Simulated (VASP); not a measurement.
# Rb3ClO (Pm-3m) in VASP: single point with PBEsol

Aim: the single point of Rb3ClO with PBEsol.

All numbers are computed with VASP 6.6.1; they aren't measurements. Logs are shortened: lines on timing, memory, paths and dates and some standing lists are left out, and cuts for length are marked.

### 1 The cell of the first run

Symmetry: Pm-3m, No. 221, cubic system. The conventional cell has a = 5.534 Å, b = 5.534 Å, c = 5.534 Å, α = 90.00°, β = 90.00°, γ = 90.00°. Within 3.6 Å of Rb (site symmetry 4/mmm) lie 2 O at 2.77 Å. Within 5.1 Å of Cl (site symmetry m-3m) lie 12 Rb at 3.91 Å and 8 O at 4.79 Å. Within 3.6 Å of O (site symmetry m-3m) lie 6 Rb at 2.77 Å.

### 2 Single point, PBEsol

INCAR

```
SYSTEM = Rb3ClO
ALGO = Normal
EDIFF = 1E-6
ENCUT = 600
GGA = PS
GGA_COMPAT = .False.
ISIF = 2
ISMEAR = 0
LASPH = .True.
LCHARG = .False.
LREAL = .False.
LWAVE = .False.
NBANDS = 28
NELM = 120
PREC = Accurate
SIGMA = 0.05
```

KPOINTS

```
k-points
0
Gamma
  6 6 6
  0 0 0
```

POSCAR

```
Rb3ClO
1.0
    5.5336790000      0.0000000000      0.0000000000
    0.0000000000      5.5336790000      0.0000000000
    0.0000000000      0.0000000000      5.5336790000
Rb Cl O
3 1 1
Direct
    0.0000000000      0.0000000000      0.5000000000
    0.0000000000      0.5000000000      0.0000000000
    0.5000000000      0.0000000000      0.0000000000
    0.5000000000      0.5000000000      0.5000000000
    0.0000000000      0.0000000000      0.0000000000
```

Potentials or basis: VASP PAW PBE potentials, release 64 (Rb_sv, Cl, O).

Run with:

```bash
$ cat potpaw_PBE.64/Rb_sv/POTCAR potpaw_PBE.64/Cl/POTCAR potpaw_PBE.64/O/POTCAR > POTCAR
$ mpirun -np 1 vasp_std > vasp.out
```

OUTCAR:

```text
SYSTEM = Rb3ClO
   EDIFF = 1E-6
   ENCUT = 600
   GGA = PS
   ISIF = 2
   ISMEAR = 0
   LASPH = .True.
   LREAL = .False.
   NELM = 120
   PREC = Accurate

 ion  position               nearest neighbor table
   1  0.000  0.000  0.500-   5 2.77   5 2.77   4 3.91   2 3.91   2 3.91   3 3.91   3 3.91   2 3.91
                             4 3.91   2 3.91   3 3.91   4 3.91   3 3.91   4 3.91
   2  0.000  0.500  0.000-   5 2.77   5 2.77   4 3.91   1 3.91   1 3.91   4 3.91   1 3.91   3 3.91
                             3 3.91   1 3.91   3 3.91   4 3.91   4 3.91   3 3.91
   3  0.500  0.000  0.000-   5 2.77   5 2.77   4 3.91   1 3.91   1 3.91   4 3.91   2 3.91   4 3.91
                             4 3.91   1 3.91   2 3.91   2 3.91   1 3.91   2 3.91
   4  0.500  0.500  0.500-   1 3.91   2 3.91   3 3.91   2 3.91   3 3.91   1 3.91   3 3.91   3 3.91
                             1 3.91   2 3.91   2 3.91   1 3.91
   5  0.000  0.000  0.000-   1 2.77   2 2.77   3 2.77   1 2.77   2 2.77   3 2.77

  LATTYP: Found a simple cubic cell.
 ALAT       =     5.5336790000

  Lattice vectors:

 A1 = (   5.5336790000,   0.0000000000,   0.0000000000)
 A2 = (   0.0000000000,   5.5336790000,   0.0000000000)
 A3 = (   0.0000000000,   0.0000000000,   5.5336790000)

Analysis of symmetry for initial positions (statically):
=====================================================================
 Subroutine PRICEL returns:
 Original cell was already a primitive cell.

 Routine SETGRP: Setting up the symmetry group for a
 simple cubic supercell.

 Subroutine GETGRP returns: Found 48 space group operations
 (whereof 48 operations were pure point group operations)
 out of a pool of 48 trial point group operations.

The static configuration has the point symmetry O_h .

Analysis of symmetry for dynamics (positions and initial velocities):
=====================================================================
 Subroutine PRICEL returns:
 Original cell was already a primitive cell.

 Routine SETGRP: Setting up the symmetry group for a
 simple cubic supercell.

 Subroutine GETGRP returns: Found 48 space group operations
 (whereof 48 operations were pure point group operations)
 out of a pool of 48 trial point group operations.

The dynamic configuration has the point symmetry O_h .

 Subroutine INISYM returns: Found 48 space group operations
 (whereof 48 operations are pure point group operations),
 and found     1 'primitive' translations

----------------------------------------------------------------------------------------

                                     Primitive cell

  volume of cell :     169.4501

  direct lattice vectors                    reciprocal lattice vectors
     5.533679000  0.000000000  0.000000000     0.180711603  0.000000000  0.000000000
     0.000000000  5.533679000  0.000000000     0.000000000  0.180711603  0.000000000
     0.000000000  0.000000000  5.533679000     0.000000000  0.000000000  0.180711603

  length of vectors
     5.533679000  5.533679000  5.533679000     0.180711603  0.180711603  0.180711603

  position of ions in fractional coordinates (direct lattice)
     0.000000000  0.000000000  0.500000000
     0.000000000  0.500000000  0.000000000
     0.500000000  0.000000000  0.000000000
     0.500000000  0.500000000  0.500000000
     0.000000000  0.000000000  0.000000000

  ion indices of the primitive-cell ions
   primitive index   ion index
                 1           1
                 2           2
                 3           3
                 4           4
                 5           5

----------------------------------------------------------------------------------------

 KPOINTS: k-points

Automatic generation of k-mesh.
 Grid dimensions read from file:
 generate k-points for:    6    6    6

 Generating k-lattice:

  Cartesian coordinates                     Fractional coordinates (reciprocal lattice)
     0.030118600  0.000000000  0.000000000     0.166666667  0.000000000  0.000000000
     0.000000000  0.030118600  0.000000000     0.000000000  0.166666667  0.000000000
     0.000000000  0.000000000  0.030118600     0.000000000  0.000000000  0.166666667

  Length of vectors
     0.030118600  0.030118600  0.030118600

  Shift w.r.t. Gamma in fractional coordinates (k-lattice)
     0.000000000  0.000000000  0.000000000

 Subroutine IBZKPT returns following result:
 ===========================================

 Found     20 irreducible k-points:

 Following reciprocal coordinates:
            Coordinates               Weight
  0.000000  0.000000  0.000000      1.000000
  0.166667  0.000000  0.000000      6.000000
  0.333333  0.000000  0.000000      6.000000
  0.500000  0.000000  0.000000      3.000000
  0.166667  0.166667  0.000000     12.000000
  0.333333  0.166667  0.000000     24.000000
[... 12 lines left out ...]
  0.500000  0.500000  0.333333      6.000000
  0.500000  0.500000  0.500000      1.000000
   k-points           NKPTS =     20   k-points in BZ     NKDIM =     20   number of bands    NBANDS=     28
   number of dos      NEDOS =    301   number of ions     NIONS =      5
   total plane-waves  NPLWV = 110592
   dimension x,y,z NGX =    48 NGY =   48 NGZ =   48
   dimension x,y,z NGXF=    96 NGYF=   96 NGZF=   96
   ions per type =               3   1   1
   NGX,Y,Z   is equivalent  to a cutoff of  14.42, 14.42, 14.42 a.u.
   NGXF,Y,Z  is equivalent  to a cutoff of  28.84, 28.84, 28.84 a.u.
 SYSTEM =  Rb3ClO
   PREC   = accura    normal or accurate (medium, high low for compatibility)
   ISTART =      0    job   : 0-new  1-cont  2-samecut
   ICHARG =      2    charge: 1-file 2-atom 10-const
   ISPIN  =      1    spin polarized calculation?
   LNONCOLLINEAR =      F non collinear calculations
   LSORBIT =      F    spin-orbit coupling
   LASPH  =      T    aspherical Exc in radial PAW
   ENCUT  =  600.0 eV  44.10 Ry    6.64 a.u.  11.05 11.05 11.05*2*pi/ulx,y,z
   NELM   =    120;   NELMIN=  2; NELMDL= -5     # of ELM steps
   EDIFF  = 0.1E-05   stopping-criterion for ELM
   LREAL  =      F    real-space projection
[... 7 lines left out ...]
   TEBEG  =    0.0;   TEEND  =   0.0 temperature during run
   PSTRESS=    0.0 pullay stress
   NELECT =      40.0000    total number of electrons
   NUPDOWN=      -1.0000    fix difference up-down
   EMIN   =  10.00;   EMAX   =-10.00  energy-range for DOS
   EFERMI =   0.00;   METHOD = LEGACY
   ISMEAR =     0;   SIGMA  =   0.05  broadening in eV -4-tet -1-fermi 0-gaus
   EFERMI_NEDOS =   21; number of points for ismear=-14 and -15
   IALGO  =     38    algorithm
   IMIX   =      4    mixing-type and parameters
     AMIX     =   0.40;   BMIX     =  1.00
     AMIX_MAG =   1.60;   BMIX_MAG =  1.00
  volume/ion in A,a.u.               =      33.89       228.70
  Fermi-wavevector in a.u.,A,eV,Ry     =   1.011768  1.911964 13.927932  1.023674
  Thomas-Fermi vector in A             =   2.144837
   LORBIT       =      0    0 simple, 1 ext, 2 COOP (PROOUT), +10 PAW based schemes
   GGA     = PS    functional components
   LHFCALC =     F    Hartree Fock is set to
   AEXX    =    0.0000 exact exchange contribution
   IVDW    =     0    specifies the selected vdW correction
   LEPSILON=     F    determine dielectric tensor
   LRPA    =     F    only Hartree local field effects (RPA)
 non-spin polarized calculation
 Gauss-broadening in eV      SIGMA  =   0.05
  energy-cutoff  :      600.00
  volume of cell :      169.45
 maximum number of plane-waves:      5695
 NGX is ok and might be reduce to    48
   NGX = 23   NGY = 23   NGZ = 23

 number of electron      39.9999994 magnetization

 Free energy of the ion-electron system (eV)
  ---------------------------------------------------
  ext. energy  EPLUGINS =         0.00000000
  ---------------------------------------------------
  free energy    TOTEN  =       -16.80790736 eV

  energy without entropy =      -16.80790736  energy(sigma->0) =      -16.80790736

 E-fermi :   1.3058     XC(G=0):  -7.5020

 val. band max:        1.0981010079   @ k =   0.0000   0.0000   0.0000
 cond. band min:       1.5578442628   @ k =   0.0000   0.0000   0.0000
 fundamental gap:      0.4597432549
 Fermi energy:         1.3058222410

 k-point     1 :       0.0000    0.0000    0.0000
  band No.  band energies     occupation
      1     -26.1437      2.00000
      2     -26.0324      2.00000
      3     -26.0324      2.00000
      4     -14.2914      2.00000
      5     -13.5221      2.00000
      6     -10.5980      2.00000
[... 20 lines left out ...]
     27       7.3690      0.00000
     28       7.6559      0.00000

 k-point     2 :       0.1667    0.0000    0.0000
  band No.  band energies     occupation
      1     -26.1370      2.00000
      2     -26.0387      2.00000
      3     -26.0323      2.00000
      4     -14.2932      2.00000
      5     -13.5623      2.00000
      6     -10.5746      2.00000
[... 20 lines left out ...]
     27       7.1629      0.00000
     28       7.3046      0.00000

 k-point     3 :       0.3333    0.0000    0.0000
  band No.  band energies     occupation
      1     -26.1200      2.00000
      2     -26.0551      2.00000
      3     -26.0322      2.00000
      4     -14.2966      2.00000
      5     -13.6382      2.00000
      6     -10.5156      2.00000
[... 20 lines left out ...]
     27       6.4805      0.00000
     28       6.6159      0.00000

 k-point     4 :       0.5000    0.0000    0.0000
  band No.  band energies     occupation
      1     -26.1066      2.00000
      2     -26.0681      2.00000
      3     -26.0321      2.00000
      4     -14.2984      2.00000
      5     -13.6741      2.00000
      6     -10.4703      2.00000
[... 20 lines left out ...]
     27       6.1726      0.00000
     28       6.1987      0.00000

 k-point     5 :       0.1667    0.1667    0.0000
  band No.  band energies     occupation
      1     -26.1307      2.00000
      2     -26.0413      2.00000
      3     -26.0357      2.00000
      4     -14.2944      2.00000
      5     -13.6022      2.00000
      6     -10.5515      2.00000
[... 20 lines left out ...]
     27       6.9796      0.00000
     28       7.1012      0.00000

 k-point     6 :       0.3333    0.1667    0.0000
  band No.  band energies     occupation
      1     -26.1144      2.00000
      2     -26.0554      2.00000
      3     -26.0368      2.00000
      4     -14.2967      2.00000
      5     -13.6776      2.00000
      6     -10.5223      2.00000
[... 339 lines left out ...]
      5     -13.8640      2.00000
      6     -10.5909      2.00000
[... 20 lines left out ...]
     27       6.2968      0.00000
     28       6.6193      0.00000

 k-point    18 :       0.5000    0.3333    0.3333
  band No.  band energies     occupation
      1     -26.0771      2.00000
      2     -26.0674      2.00000
      3     -26.0584      2.00000
      4     -14.2896      2.00000
      5     -13.8989      2.00000
      6     -10.6152      2.00000
[... 20 lines left out ...]
     27       6.2319      0.00000
     28       6.6556      0.00000

 k-point    19 :       0.5000    0.5000    0.3333
  band No.  band energies     occupation
      1     -26.0677      2.00000
      2     -26.0673      2.00000
      3     -26.0673      2.00000
      4     -14.2872      2.00000
      5     -13.9337      2.00000
      6     -10.6508      2.00000
[... 20 lines left out ...]
     27       6.2216      0.00000
     28       6.7714      0.00000

 k-point    20 :       0.5000    0.5000    0.5000
  band No.  band energies     occupation
      1     -26.0672      2.00000
      2     -26.0672      2.00000
      3     -26.0672      2.00000
      4     -14.2842      2.00000
      5     -13.9684      2.00000
      6     -10.6592      2.00000
[... 20 lines left out ...]
     27       6.3471      0.00000
     28       6.7618      0.00000

------------------------ aborting loop because EDIFF is reached ----------------------------------------

  FORCE on cell =-STRESS in cart. coord.  units (eV):
  Direction    XX          YY          ZZ          XY          YZ          ZX
  --------------------------------------------------------------------------------------
  -------------------------------------------------------------------------------------
  Total       -1.1713815     -1.1713815     -1.1713815      0.0000000      0.0000000     -0.0000000
  in kB      -11.0755951    -11.0755951    -11.0755951      0.0000000      0.0000000     -0.0000000
  external PRESSURE =     -11.0755951 kB  Pullay stress =       0.0000000 kB

 VOLUME and BASIS-vectors are now :
 -----------------------------------------------------------------------------
  energy-cutoff  :      600.00
  volume of cell :      169.45
      direct lattice vectors                 reciprocal lattice vectors
     5.533679000  0.000000000  0.000000000     0.180711603  0.000000000  0.000000000
     0.000000000  5.533679000  0.000000000     0.000000000  0.180711603  0.000000000
     0.000000000  0.000000000  5.533679000     0.000000000  0.000000000  0.180711603

 POSITION                                       TOTAL-FORCE (eV/Angst)
 -----------------------------------------------------------------------------------
      0.00000      0.00000      2.76684         0.000000      0.000000      0.000000
      0.00000      2.76684      0.00000         0.000000      0.000000      0.000000
      2.76684      0.00000      0.00000         0.000000      0.000000      0.000000
      2.76684      2.76684      2.76684         0.000000      0.000000      0.000000
      0.00000      0.00000      0.00000         0.000000      0.000000      0.000000
 -----------------------------------------------------------------------------------
    total drift:                                0.000000      0.000000      0.000000

  FREE ENERGIE OF THE ION-ELECTRON SYSTEM (eV)
  ---------------------------------------------------
  free  energy   TOTEN  =       -16.8079073612 eV

  energy  without entropy=      -16.8079073612  energy(sigma->0) =      -16.80790736
```

Wall time 97 s (1 thread of Intel Xeon Platinum 8488C (Sapphire Rapids), shared host); peak memory 0.36 GiB.

Results:

| Item | Value |
| --- | --- |
| Free energy | -16.8079 eV |
| Pressure | -1.1 GPa |
| Band gap on the k mesh | 0.46 eV |

Levels at points of the mesh, in eV from the valence-band top:
```
           k point  band 17  band 18  band 19  band 20  band 21  band 22  band 23  band 24
(0.00, 0.00, 0.00)    -3.74     0.00     0.00     0.00     0.46     2.38     2.38     3.60
(0.50, 0.00, 0.00)    -3.79    -0.88    -0.10    -0.10     2.09     2.51     3.50     4.30
(0.50, 0.50, 0.00)    -3.84    -0.98    -0.98    -0.19     3.42     3.64     3.64     3.75
(0.50, 0.50, 0.50)    -3.80    -1.14    -1.14    -1.14     2.98     3.37     3.37     3.37
```

Caveat: the PAW data sets were made with another functional, which shifts forces and pressure a little.
